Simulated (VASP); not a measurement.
## SiN: electronic free energy of the static lattice less the lowest against volume, fitted and tested on a withheld row

System: SiN, 2 Si and 2 N in the cell, space group R-3m. It takes the structure of a Materials Project entry for HfTiN2 (space group 166 there), with some of its atoms replaced by other elements, volume scaled by an estimate. From the study “A VASP study of SiN (vdW-DF): structure first, properties next”.

Method: vdW-DF; plane waves and PAW (Si, N); invented cell (VASP 6.6.1). Settings shared by all rows: PAW datasets (Si, N), PAW release PBE 64, 9×9×9 k-mesh, ENCUT 520 eV, ISMEAR 0, SIGMA 0.05 eV. The other levels ran on the cell relaxed with vdW-DF, and without spin-orbit coupling unless named. All values are for a static lattice at zero temperature.

Each row is one run; the cell is scaled evenly and the fractional positions agree within 0.0002.

Computed values, one withheld:

```csv
volume (Å³/atom),electronic free energy of the static lattice less the lowest (meV/atom)
9.4495,?
9.6505,9.96
9.8516,2.50
10.053,0.00
10.254,1.97
10.455,7.99
10.656,17.65
```

**Question.** What electronic free energy of the static lattice less the lowest should the row at volume = 9.4495 Å³/atom hold? Fit a suitable law to the other rows.

**Law.** Energy against volume follows the Birch–Murnaghan form, which is a polynomial in the Eulerian strain: third order, a cubic in t = (V/10.053)^(−2/3) − 1. In symbols, E = c0 + c1 t + c2 t² + c3 t³, with electronic free energy of the static lattice less the lowest in meV/atom.

**Fit.** Least squares on 6 rows gives c0 = -0.002558, c1 = 13.7229, c2 = 12550.3 and c3 = 596.88.

```csv
volume (Å³/atom),t,computed,fit,computed − fit
9.6505,0.027615,9.96,9.960,0.000
9.8516,0.013583,2.50,2.501,-0.001
10.053,0,0.00,-0.003,0.003
10.254,-0.013111,1.97,1.974,-0.004
10.455,-0.025801,7.99,7.988,0.002
10.656,-0.03809,17.65,17.651,-0.001
```

The slope vanishes at t = -5.47e-4, so the minimum lies at V = 10.053 × (1 + t)^(−3/2) = 10.06 Å³/atom. There B = V d²E/dV² = (4/9)(1 + t)² (d²E/dt²) / V = 177 GPa.

Shape and fractional positions are held, so this modulus can lie above that of a cell free to relax.

**Prediction.** At volume = 9.4495 Å³/atom, t = 0.042136, so the law predicts 22.903 meV/atom. The computed value is 22.90 meV/atom, within one unit of its last digit of the prediction. The row lies beyond the fitted rows, so this is an extrapolation. The miss is of the size of the rounding of the printed values.

Measured cost of this study's runs, whether or not they are used above (VASP, SCF, vdW-DF, SiN, 4 atoms, k-mesh 9×9×9, cutoff 520 eV): 7 runs, 2 to 2.4 min each, on 2 MPI ranks of Intel Xeon 6975P-C (Granite Rapids), shared host.

[Lines on the potential files, build, host, timing and source positions are cut from VASP's logs without a mark.]

[Logs are printed without paths, hosts, clocks, repeated set-up lines and the standing remarks that a program may print on its own settings, such as how far it seeks lower states.]

[Hosts, paths, dates, database ids (printed as entryN), source tags and the programs' standing remarks are cut or masked in the printed files.]

[A measured line is paired with the nearest computed mode of its activity, which favours agreement.]

[In band tables of VASP the shares of atoms and orbitals are scaled to a sum of 1 inside the atoms' spheres.]
